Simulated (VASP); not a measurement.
# RPA total energies of CaS (Oldhamite), part 4 of 5

Wanted: where the RPA puts the energy minimum of CaS (Oldhamite). The scan starts from a database cell, scaled to the smallest volume of the series. The cell is of the rock-salt type, one of the forms listed for this formula. The start is a cell from a database of measured crystal structures.

VASP 6.6.1, plane waves and PAW; the level of theory is named at each step.

So far. Step 16 (Empty bands, volume ratio 1): WAVECAR now holds 784 bands for 16 electrons. Step 17 (RPA correlation, volume ratio 1): Extrapolated by the program to an infinite response cutoff, the correlation energy is -11.447 eV an atom, +29 meV against the point before. With exact exchange the total is -24.6410 eV an atom.

The database entry behind the starting cell differs from later determinations by our own check (0.1 to 0.3 % short, probably kX units), so it need not match the best structure at ambient conditions.

**18. Orbitals for comparison: HSE06, volume ratio 1**

This step: PBE; plane waves and PAW (Ca_sv_GW, S_GW) (VASP 6.6.1).

Starting orbitals, as before.

INCAR reads:

```
SYSTEM = CaS
PREC = Accurate
ENCUT = 380
EDIFF = 1E-05
NELM = 100
ISMEAR = 0
SIGMA = 0.05
LREAL = .FALSE.
ALGO = Normal
GGA = PE
NBANDS = 14
LORBIT = 11
LWAVE = .TRUE.
LCHARG = .FALSE.
KPAR = 8
```

POSCAR reads:

```
CaS
1.0
    0.0000000000      2.8430000000      2.8430000000
    2.8430000000      0.0000000000      2.8430000000
    2.8430000000      2.8430000000      0.0000000000
Ca S
1 1
Direct
    0.0000000000      0.0000000000      0.0000000000
    0.5000000000      0.5000000000      0.5000000000
```

KPOINTS reads:

```
Automatic mesh
0
Gamma
4 4 4
0 0 0
```

Potentials, in the order of the species: Ca_sv_GW and S_GW (PBE family, release 64).

Launch:

```
> mpirun -np 8 vasp_std
```

Output:

```text
[... set-up lines as in an earlier step ...]
 entering main loop
       N       E                     dE             d eps       ncg     rms          rms(c)
[... 12 cycles as in an earlier step ...]
DAV:  13    -0.152942794716E+02    0.47948E-05   -0.16044E-05   256   0.385E-02
   1 F= -.15294279E+02 E0= -.15294279E+02  d E =-.676169E-13
 writing wavefunctions
```

Wall time 2.4 s (8 MPI ranks of AMD EPYC 7R43, shared host); peak memory 0.99 GiB.

Parts of OUTCAR (step 18):

```text
  Total        0.1782368      0.1782368      0.1782368      0.0000000     -0.0000000      0.0000000
  in kB        6.2136582      6.2136582      6.2136582      0.0000000     -0.0000000      0.0000000
  external PRESSURE =       6.2136582 kB  Pullay stress =       0.0000000 kB

 POSITION                                       TOTAL-FORCE (eV/Angst)
 -----------------------------------------------------------------------------------
      0.00000      0.00000      0.00000        -0.000000      0.000000     -0.000000
      2.84300      2.84300      2.84300         0.000000     -0.000000      0.000000
 -----------------------------------------------------------------------------------
    total drift:                                0.000000      0.000000      0.000000

  FREE ENERGIE OF THE ION-ELECTRON SYSTEM (eV)
  ---------------------------------------------------
  free  energy   TOTEN  =       -15.2942794716 eV

  energy  without entropy=      -15.2942794716  energy(sigma->0) =      -15.29427947

[... 2 parts as in an earlier step ...]

[... 1 further part left out ...]
[key lines of the parts left out:]
E-fermi :   4.3987
```

The run ends at a pressure of 0.62 GPa.

**19. Comparison: HSE06, volume ratio 1**

This step: HSE06; plane waves and PAW (Ca_sv_GW, S_GW) (VASP 6.6.1).

The comparison at this point.

INCAR reads:

```
SYSTEM = CaS
PREC = Accurate
ENCUT = 380
EDIFF = 1E-06
NELM = 100
ISMEAR = 0
SIGMA = 0.05
LREAL = .FALSE.
ALGO = Normal
LHFCALC = .TRUE.
AEXX = 0.25
GGA = PE
HFSCREEN = 0.2
LASPH = .TRUE.
NBANDS = 14
PRECFOCK = Fast
LWAVE = .FALSE.
LCHARG = .FALSE.
KPAR = 8
```

POSCAR is that of step 18.

KPOINTS is that of step 18.

The WAVECAR or CHGCAR of an earlier step is read.

Launch:

```
> mpirun -np 8 vasp_std
```

Output:

```text
[... set-up lines as in an earlier step ...]
 entering main loop
       N       E                     dE             d eps       ncg     rms          rms(c)
DAV:   1    -0.175552169384E+02   -0.17555E+02   -0.21000E-01   346   0.797E+00    0.765E-01
DAV:   2    -0.175560106166E+02   -0.79368E-03   -0.18115E-02   322   0.105E+00    0.467E-01
DAV:   3    -0.175549097633E+02    0.11009E-02   -0.23418E-03   352   0.501E-01    0.296E-01
DAV:   4    -0.175547123647E+02    0.19740E-03   -0.39287E-04   374   0.198E-01    0.173E-01
DAV:   5    -0.175546368747E+02    0.75490E-04   -0.47778E-05   350   0.650E-02    0.911E-02
DAV:   6    -0.175546091676E+02    0.27707E-04   -0.16711E-05   380   0.316E-02    0.563E-02
DAV:   7    -0.175546006153E+02    0.85523E-05   -0.55033E-06   348   0.193E-02    0.330E-02
DAV:   8    -0.175545979005E+02    0.27148E-05   -0.12296E-06   262   0.127E-02    0.187E-02
DAV:   9    -0.175545970318E+02    0.86873E-06   -0.87303E-07   178   0.123E-02
   1 F= -.17554597E+02 E0= -.17554597E+02  d E =-.798739E-16
```

Wall time 17 s (8 MPI ranks); peak memory 1.7 GiB.

OUTCAR, selected parts (step 19):

```text
 POSITION                                       TOTAL-FORCE (eV/Angst)
 -----------------------------------------------------------------------------------
      0.00000      0.00000      0.00000        -0.000000     -0.000000      0.000000
      2.84300      2.84300      2.84300         0.000000      0.000000      0.000000
 -----------------------------------------------------------------------------------
    total drift:                               -0.000004     -0.000011     -0.000006

  FREE ENERGIE OF THE ION-ELECTRON SYSTEM (eV)
  ---------------------------------------------------
  free  energy   TOTEN  =       -17.5545970318 eV

  energy  without entropy=      -17.5545970318  energy(sigma->0) =      -17.55459703

[... 2 parts as in an earlier step ...]

[... 1 further part left out ...]
[key lines of the parts left out:]
E-fermi :   3.7802
```

Its energy is -8.7773 eV an atom, on a zero of its own.

**20. Orbitals, volume ratio 1.03**

This step: PBE; plane waves and PAW (Ca_sv_GW, S_GW) (VASP 6.6.1).

The same chain follows at a volume ratio of 1.03.

INCAR reads:

```
SYSTEM = CaS
PREC = Accurate
ENCUT = 380
EDIFF = 1E-08
NELM = 100
ISMEAR = 0
SIGMA = 0.05
LREAL = .FALSE.
ALGO = Normal
GGA = PE
NBANDS = 14
LORBIT = 11
LWAVE = .TRUE.
LCHARG = .FALSE.
KPAR = 8
```

POSCAR reads:

```
CaS
1.0
    0.0000000000      2.8711503456      2.8711503456
    2.8711503456      0.0000000000      2.8711503456
    2.8711503456      2.8711503456      0.0000000000
Ca S
1 1
Direct
    0.0000000000      0.0000000000      0.0000000000
    0.5000000000      0.5000000000      0.5000000000
```

KPOINTS is that of step 19.

Launch:

```
> mpirun -np 8 vasp_std
```

Output:

```text
[... set-up lines as in an earlier step ...]
 entering main loop
       N       E                     dE             d eps       ncg     rms          rms(c)
DAV:   1     0.123431596123E+03    0.12343E+03   -0.57366E+03   224   0.826E+02
DAV:   2    -0.639040962387E+01   -0.12982E+03   -0.11933E+03   304   0.368E+02
DAV:   3    -0.168120035900E+02   -0.10422E+02   -0.10341E+02   376   0.101E+02
DAV:   4    -0.171587507800E+02   -0.34675E+00   -0.34615E+00   316   0.158E+01
[...]
DAV:  15    -0.152937928665E+02    0.50221E-07   -0.59038E-08   352   0.240E-03    0.204E-03
DAV:  16    -0.152937928558E+02    0.10618E-07   -0.36545E-09   172   0.447E-04    0.133E-03
DAV:  17    -0.152937928589E+02   -0.30382E-08   -0.10819E-09   166   0.473E-04
   1 F= -.15293793E+02 E0= -.15293793E+02  d E =-.172845E-24
 writing wavefunctions
```

It took 2.8 s on 8 MPI ranks; peak memory 1.1 GiB.

OUTCAR, selected parts (step 20):

```text
  Total       -0.3190283     -0.3190283     -0.3190283      0.0000000      0.0000000     -0.0000000
  in kB      -10.7979682    -10.7979682    -10.7979682      0.0000000      0.0000000     -0.0000000
  external PRESSURE =     -10.7979682 kB  Pullay stress =       0.0000000 kB

 POSITION                                       TOTAL-FORCE (eV/Angst)
 -----------------------------------------------------------------------------------
      0.00000      0.00000      0.00000         0.000000      0.000000      0.000000
      2.87115      2.87115      2.87115        -0.000000     -0.000000     -0.000000
 -----------------------------------------------------------------------------------
    total drift:                                0.000000      0.000000      0.000000

  FREE ENERGIE OF THE ION-ELECTRON SYSTEM (eV)
  ---------------------------------------------------
  free  energy   TOTEN  =       -15.2937928589 eV

  energy  without entropy=      -15.2937928589  energy(sigma->0) =      -15.29379286

[... 1 part as in an earlier step ...]

[... 2 further parts left out ...]
[key lines of the parts left out:]
E-fermi :   4.2622
```

The run ends at a pressure of -1.08 GPa.

**21. Exact exchange, volume ratio 1.03**

This step: Hartree-Fock energy on PBE orbitals; plane waves and PAW (Ca_sv_GW, S_GW) (VASP 6.6.1).

Exact exchange at this point.

INCAR reads:

```
SYSTEM = CaS
PREC = Accurate
ENCUT = 380
ISMEAR = 0
SIGMA = 0.05
LREAL = .FALSE.
GGA = PE
NBANDS = 14
ALGO = Eigenval
NELM = 1
LHFCALC = .TRUE.
AEXX = 1
ALDAC = 0
AGGAC = 0
PRECFOCK = Normal
LWAVE = .FALSE.
LCHARG = .FALSE.
```

POSCAR is that of step 20.

KPOINTS is that of step 20.

The WAVECAR or CHGCAR of an earlier step is read.

Launch:

```
> mpirun -np 8 vasp_std
```

Output:

```text
[... set-up lines as in an earlier step ...]
 entering main loop
       N       E                     dE             d eps       ncg     rms          rms(c)
EIG:   1    -0.264325398044E+02   -0.26433E+02    0.00000E+00     0   0.000E+00
   1 F= -.26432540E+02 E0= -.26432540E+02  d E =-.156906E-17
```

Wall time 5.6 s (8 MPI ranks); peak memory 0.7 GiB; 39 s of CPU time.

Parts of OUTCAR (step 21):

```text
 POSITION                                       TOTAL-FORCE (eV/Angst)
 -----------------------------------------------------------------------------------
      0.00000      0.00000      0.00000         0.000000     -0.000000     -0.000000
      2.87115      2.87115      2.87115        -0.000000      0.000000      0.000000
 -----------------------------------------------------------------------------------
    total drift:                                0.000000     -0.000000     -0.000000

  FREE ENERGIE OF THE ION-ELECTRON SYSTEM (eV)
  ---------------------------------------------------
  free  energy   TOTEN  =       -26.4325398044 eV

  energy  without entropy=      -26.4325398044  energy(sigma->0) =      -26.43253980

[... 2 parts as in an earlier step ...]

[... 1 further part left out ...]
[key lines of the parts left out:]
E-fermi :   4.2004
```

The Hartree-Fock energy on these orbitals is -13.2163 eV an atom.

**22. Empty bands, volume ratio 1.03**

This step: PBE; plane waves and PAW (Ca_sv_GW, S_GW) (VASP 6.6.1).

The empty bands are made again, for the run that follows.

INCAR reads:

```
SYSTEM = CaS
PREC = Accurate
ENCUT = 380
ISMEAR = 0
SIGMA = 0.05
LREAL = .FALSE.
GGA = PE
NBANDS = 816
ALGO = Exact
NELM = 1
LWAVE = .TRUE.
LCHARG = .FALSE.
LOPTICS = .TRUE.
NEDOS = 1000
CSHIFT = 0.1
```

POSCAR is that of step 21.

KPOINTS is that of step 21.

Launch:

```
> mpirun -np 8 vasp_std
```

Output:

```text
[banner, memory and clock lines left out]
running    8 mpi-ranks, on    1 nodes
[...]
[... a notice as in an earlier step ...]

 LDA part: xc-table for (Slater+PW92), standard interpolation
 found WAVECAR, reading the header
  number of bands has changed, file:    14 present:   816
  trying to continue reading WAVECAR, but it might fail
 POSCAR, INCAR and KPOINTS ok, starting setup
[...]
reading WAVECAR
 random initialization beyond band           14
 the WAVECAR file was read successfully
 initial charge from wavefunction
 entering main loop
       N       E                     dE             d eps       ncg     rms          rms(c)
DIA:   1    -0.152937928742E+02   -0.15294E+02    0.00000E+00     0   0.000E+00
   1 F= -.15293793E+02 E0= -.15293793E+02  d E =-.115630E-13
 writing wavefunctions
 optical routines
 imaginary and real dielectric function
 recalculating local potential from charge density
 direction            1
 direction            2
 direction            3
```

Elapsed: 5.2 s, on 8 MPI ranks; peak memory 0.98 GiB.

From OUTCAR (step 22):

```text
  Total       -0.3189959     -0.3189959     -0.3189959      0.0000000      0.0000000     -0.0000000
  in kB      -10.7968703    -10.7968703    -10.7968703      0.0000000      0.0000000     -0.0000000
  external PRESSURE =     -10.7968703 kB  Pullay stress =       0.0000000 kB

  FREE ENERGIE OF THE ION-ELECTRON SYSTEM (eV)
  ---------------------------------------------------
  free  energy   TOTEN  =       -15.2937928742 eV

  energy  without entropy=      -15.2937928742  energy(sigma->0) =      -15.29379287

[... 2 parts as in an earlier step ...]

[... 2 further parts left out ...]
[key lines of the parts left out:]
E-fermi :   4.1596
```

WAVECAR now holds 816 bands for 16 electrons.

**23. RPA correlation, volume ratio 1.03**

This step: RPA correlation on PBE orbitals; plane waves and PAW (Ca_sv_GW, S_GW) (VASP 6.6.1).

RPA correlation at this point.

INCAR reads:

```
SYSTEM = CaS
PREC = Accurate
ENCUT = 380
ISMEAR = 0
SIGMA = 0.05
LREAL = .FALSE.
GGA = PE
NBANDS = 816
ALGO = ACFDT
ENCUTGW = 200
NOMEGA = 12
PRECFOCK = Fast
LWAVE = .FALSE.
LCHARG = .FALSE.
```

POSCAR is that of step 22.

KPOINTS is that of step 22.

Launch:

```
> mpirun -np 8 vasp_std
```

Output:

```text
[banner, memory and clock lines left out]
running    8 mpi-ranks, on    1 nodes
[...]
[... a notice as in an earlier step ...]

 LDA part: xc-table for (Slater+PW92), standard interpolation
 found WAVECAR, reading the header
 POSCAR, INCAR and KPOINTS ok, starting setup
[...]
reading WAVECAR
 the WAVECAR file was read successfully
 initial charge from wavefunction
 available memory per node:     96.61 GB, setting MAXMEM to     98927

 The Fermi energy was updated, please check that it is located mid-gap
 values below the HOMO (VB) or above the LUMO (CB) will cause erroneous energies
 E-fermi :   5.1116

 the WAVEDER file was read successfully
 set NWRITE>2 for more details about minimax calculation
 number of imaginary grid points requested:      12
 number of distinct grids requested:  1
 quadrature errors minimized for energies in [ 0.241E+01, 0.414E+03 ]
 bosonic grid (T=0, re) determined with error: 0.1388E-07
 bosonic grid (re): 0.1388E-07
[...]
NQ=   2    0.2500    0.0000    0.0000,
|.........|.........|.........|.........
 performed       9928000 updates of chi_q(r,r)
 total number of BLAS operations       7437.55 Gflops
NQ=   3    0.5000    0.0000    0.0000,
|.........|.........|.........|.........
 performed      14892000 updates of chi_q(r,r)
 total number of BLAS operations      11059.70 Gflops
NQ=   4    0.2500    0.2500    0.0000,
|.........|.........|.........|.........
 performed      19856000 updates of chi_q(r,r)
 total number of BLAS operations      14705.88 Gflops
NQ=   5    0.5000    0.2500    0.0000,
|.........|.........|.........|.........
 performed      24820000 updates of chi_q(r,r)
 total number of BLAS operations      18448.96 Gflops
NQ=   6   -0.2500    0.2500    0.0000,
|.........|.........|.........|.........
 performed      29784000 updates of chi_q(r,r)
 total number of BLAS operations      22192.04 Gflops
NQ=   7    0.5000    0.5000    0.0000,
|.........|.........|.........|.........
 performed      34748000 updates of chi_q(r,r)
 total number of BLAS operations      25814.19 Gflops
NQ=   8   -0.2500    0.5000    0.2500,
|.........|.........|.........|.........
 performed      39712000 updates of chi_q(r,r)
 total number of BLAS operations      29581.70 Gflops
 entering main loop
```

The job ended after 2.2 min (8 MPI ranks; peak memory 1.8 GiB).

From OUTCAR (step 23):

```text
      cutoff energy     smooth cutoff   RPA   correlation   Hartree contr. to MP2
---------------------------------------------------------------------------------
            200.000           160.000      -20.2881828524      -29.9316114080
            190.476           152.381      -20.0710678488      -29.6754047874
            181.406           145.125      -19.8448538228      -29.4057588908
            172.768           138.214      -19.6068301536      -29.1191971271
            164.541           131.632      -19.3610575231      -28.8202785488
            156.705           125.364      -19.1036135169      -28.5038559733
            149.243           119.394      -18.8366717802      -28.1725607009
            142.136           113.709      -18.5618094691      -27.8280238881
  linear regression

[... 2 parts as in an earlier step ...]

[... 2 further parts left out ...]
[key lines of the parts left out:]
E-fermi :   5.1116
```

Extrapolated by the program to an infinite response cutoff, the correlation energy is -11.421 eV an atom, +26 meV against the point before. With exact exchange the total is -24.6373 eV an atom.

**24. Orbitals for comparison: HSE06, volume ratio 1.03**

This step: PBE; plane waves and PAW (Ca_sv_GW, S_GW) (VASP 6.6.1).

Starting orbitals, as before.

INCAR reads:

```
SYSTEM = CaS
PREC = Accurate
ENCUT = 380
EDIFF = 1E-05
NELM = 100
ISMEAR = 0
SIGMA = 0.05
LREAL = .FALSE.
ALGO = Normal
GGA = PE
NBANDS = 14
LORBIT = 11
LWAVE = .TRUE.
LCHARG = .FALSE.
KPAR = 8
```

POSCAR is that of step 23.

KPOINTS is that of step 23.

Launch:

```
> mpirun -np 8 vasp_std
```

Output:

```text
[... set-up lines as in an earlier step ...]
 entering main loop
       N       E                     dE             d eps       ncg     rms          rms(c)
[... 12 cycles as in an earlier step ...]
DAV:  13    -0.152937924279E+02    0.59403E-05   -0.19478E-05   270   0.418E-02
   1 F= -.15293792E+02 E0= -.15293792E+02  d E =-.160674E-24
 writing wavefunctions
```

Wall time 2.6 s (8 MPI ranks); peak memory 1 GiB.

OUTCAR, selected parts (step 24):

```text
  Total       -0.3116016     -0.3116016     -0.3116016      0.0000000     -0.0000000      0.0000000
  in kB      -10.5465998    -10.5465998    -10.5465998      0.0000000     -0.0000000      0.0000000
  external PRESSURE =     -10.5465998 kB  Pullay stress =       0.0000000 kB

 POSITION                                       TOTAL-FORCE (eV/Angst)
 -----------------------------------------------------------------------------------
      0.00000      0.00000      0.00000         0.000000     -0.000000     -0.000000
      2.87115      2.87115      2.87115        -0.000000      0.000000      0.000000
 -----------------------------------------------------------------------------------
    total drift:                                0.000000      0.000000      0.000000

  FREE ENERGIE OF THE ION-ELECTRON SYSTEM (eV)
  ---------------------------------------------------
  free  energy   TOTEN  =       -15.2937924279 eV

  energy  without entropy=      -15.2937924279  energy(sigma->0) =      -15.29379243

[... 2 parts as in an earlier step ...]

[... 1 further part left out ...]
[key lines of the parts left out:]
E-fermi :   4.2621
```

The run ends at a pressure of -1.05 GPa.

**25. Comparison: HSE06, volume ratio 1.03**

This step: HSE06; plane waves and PAW (Ca_sv_GW, S_GW) (VASP 6.6.1).

The comparison at this point.

INCAR reads:

```
SYSTEM = CaS
PREC = Accurate
ENCUT = 380
EDIFF = 1E-06
NELM = 100
ISMEAR = 0
SIGMA = 0.05
LREAL = .FALSE.
ALGO = Normal
LHFCALC = .TRUE.
AEXX = 0.25
GGA = PE
HFSCREEN = 0.2
LASPH = .TRUE.
NBANDS = 14
PRECFOCK = Fast
LWAVE = .FALSE.
LCHARG = .FALSE.
KPAR = 8
```

POSCAR is that of step 24.

KPOINTS is that of step 24.

The run starts from files that an earlier step left in the folder.

Launch:

```
> mpirun -np 8 vasp_std
```

Output:

```text
[... set-up lines as in an earlier step ...]
 entering main loop
       N       E                     dE             d eps       ncg     rms          rms(c)
DAV:   1    -0.175506025386E+02   -0.17551E+02   -0.20892E-01   346   0.790E+00    0.783E-01
DAV:   2    -0.175514182526E+02   -0.81571E-03   -0.18765E-02   330   0.106E+00    0.475E-01
DAV:   3    -0.175502945783E+02    0.11237E-02   -0.23893E-03   344   0.498E-01    0.297E-01
DAV:   4    -0.175500883613E+02    0.20622E-03   -0.40684E-04   366   0.200E-01    0.171E-01
DAV:   5    -0.175500075904E+02    0.80771E-04   -0.49600E-05   356   0.657E-02    0.913E-02
DAV:   6    -0.175499780385E+02    0.29552E-04   -0.17734E-05   342   0.323E-02    0.560E-02
DAV:   7    -0.175499690596E+02    0.89788E-05   -0.63461E-06   372   0.201E-02    0.327E-02
DAV:   8    -0.175499661267E+02    0.29329E-05   -0.11214E-06   238   0.126E-02    0.185E-02
DAV:   9    -0.175499651473E+02    0.97943E-06   -0.96060E-07   190   0.130E-02
   1 F= -.17549965E+02 E0= -.17549965E+02  d E =-.140915E-12
```

Run time: 17 s. Hardware: 8 MPI ranks; peak memory 1.7 GiB; 2.2 min of CPU time.

OUTCAR, selected parts (step 25):

```text
 POSITION                                       TOTAL-FORCE (eV/Angst)
 -----------------------------------------------------------------------------------
      0.00000      0.00000      0.00000        -0.000000     -0.000000      0.000000
      2.87115      2.87115      2.87115         0.000000      0.000000      0.000000
 -----------------------------------------------------------------------------------
    total drift:                               -0.000001     -0.000007      0.000003

  FREE ENERGIE OF THE ION-ELECTRON SYSTEM (eV)
  ---------------------------------------------------
  free  energy   TOTEN  =       -17.5499651473 eV

  energy  without entropy=      -17.5499651473  energy(sigma->0) =      -17.54996515

[... 2 parts as in an earlier step ...]

[... 1 further part left out ...]
[key lines of the parts left out:]
E-fermi :   3.4968
```

Its energy is -8.7750 eV an atom, on a zero of its own.

(Continued in part 5 of 5.)

[Lines on the potential files, build, host, timing and source positions are cut from VASP's logs without a mark.]

[Logs are printed without paths, hosts, clocks, repeated set-up lines and the standing remarks that a program may print on its own settings, such as how far it seeks lower states.]

[Hosts, paths, dates, database ids (printed as entryN), source tags and the programs' standing remarks are cut or masked in the printed files.]

[Pressures printed for these runs are not shown converged in the cutoff: they can be off by several GPa and have the wrong sign.]
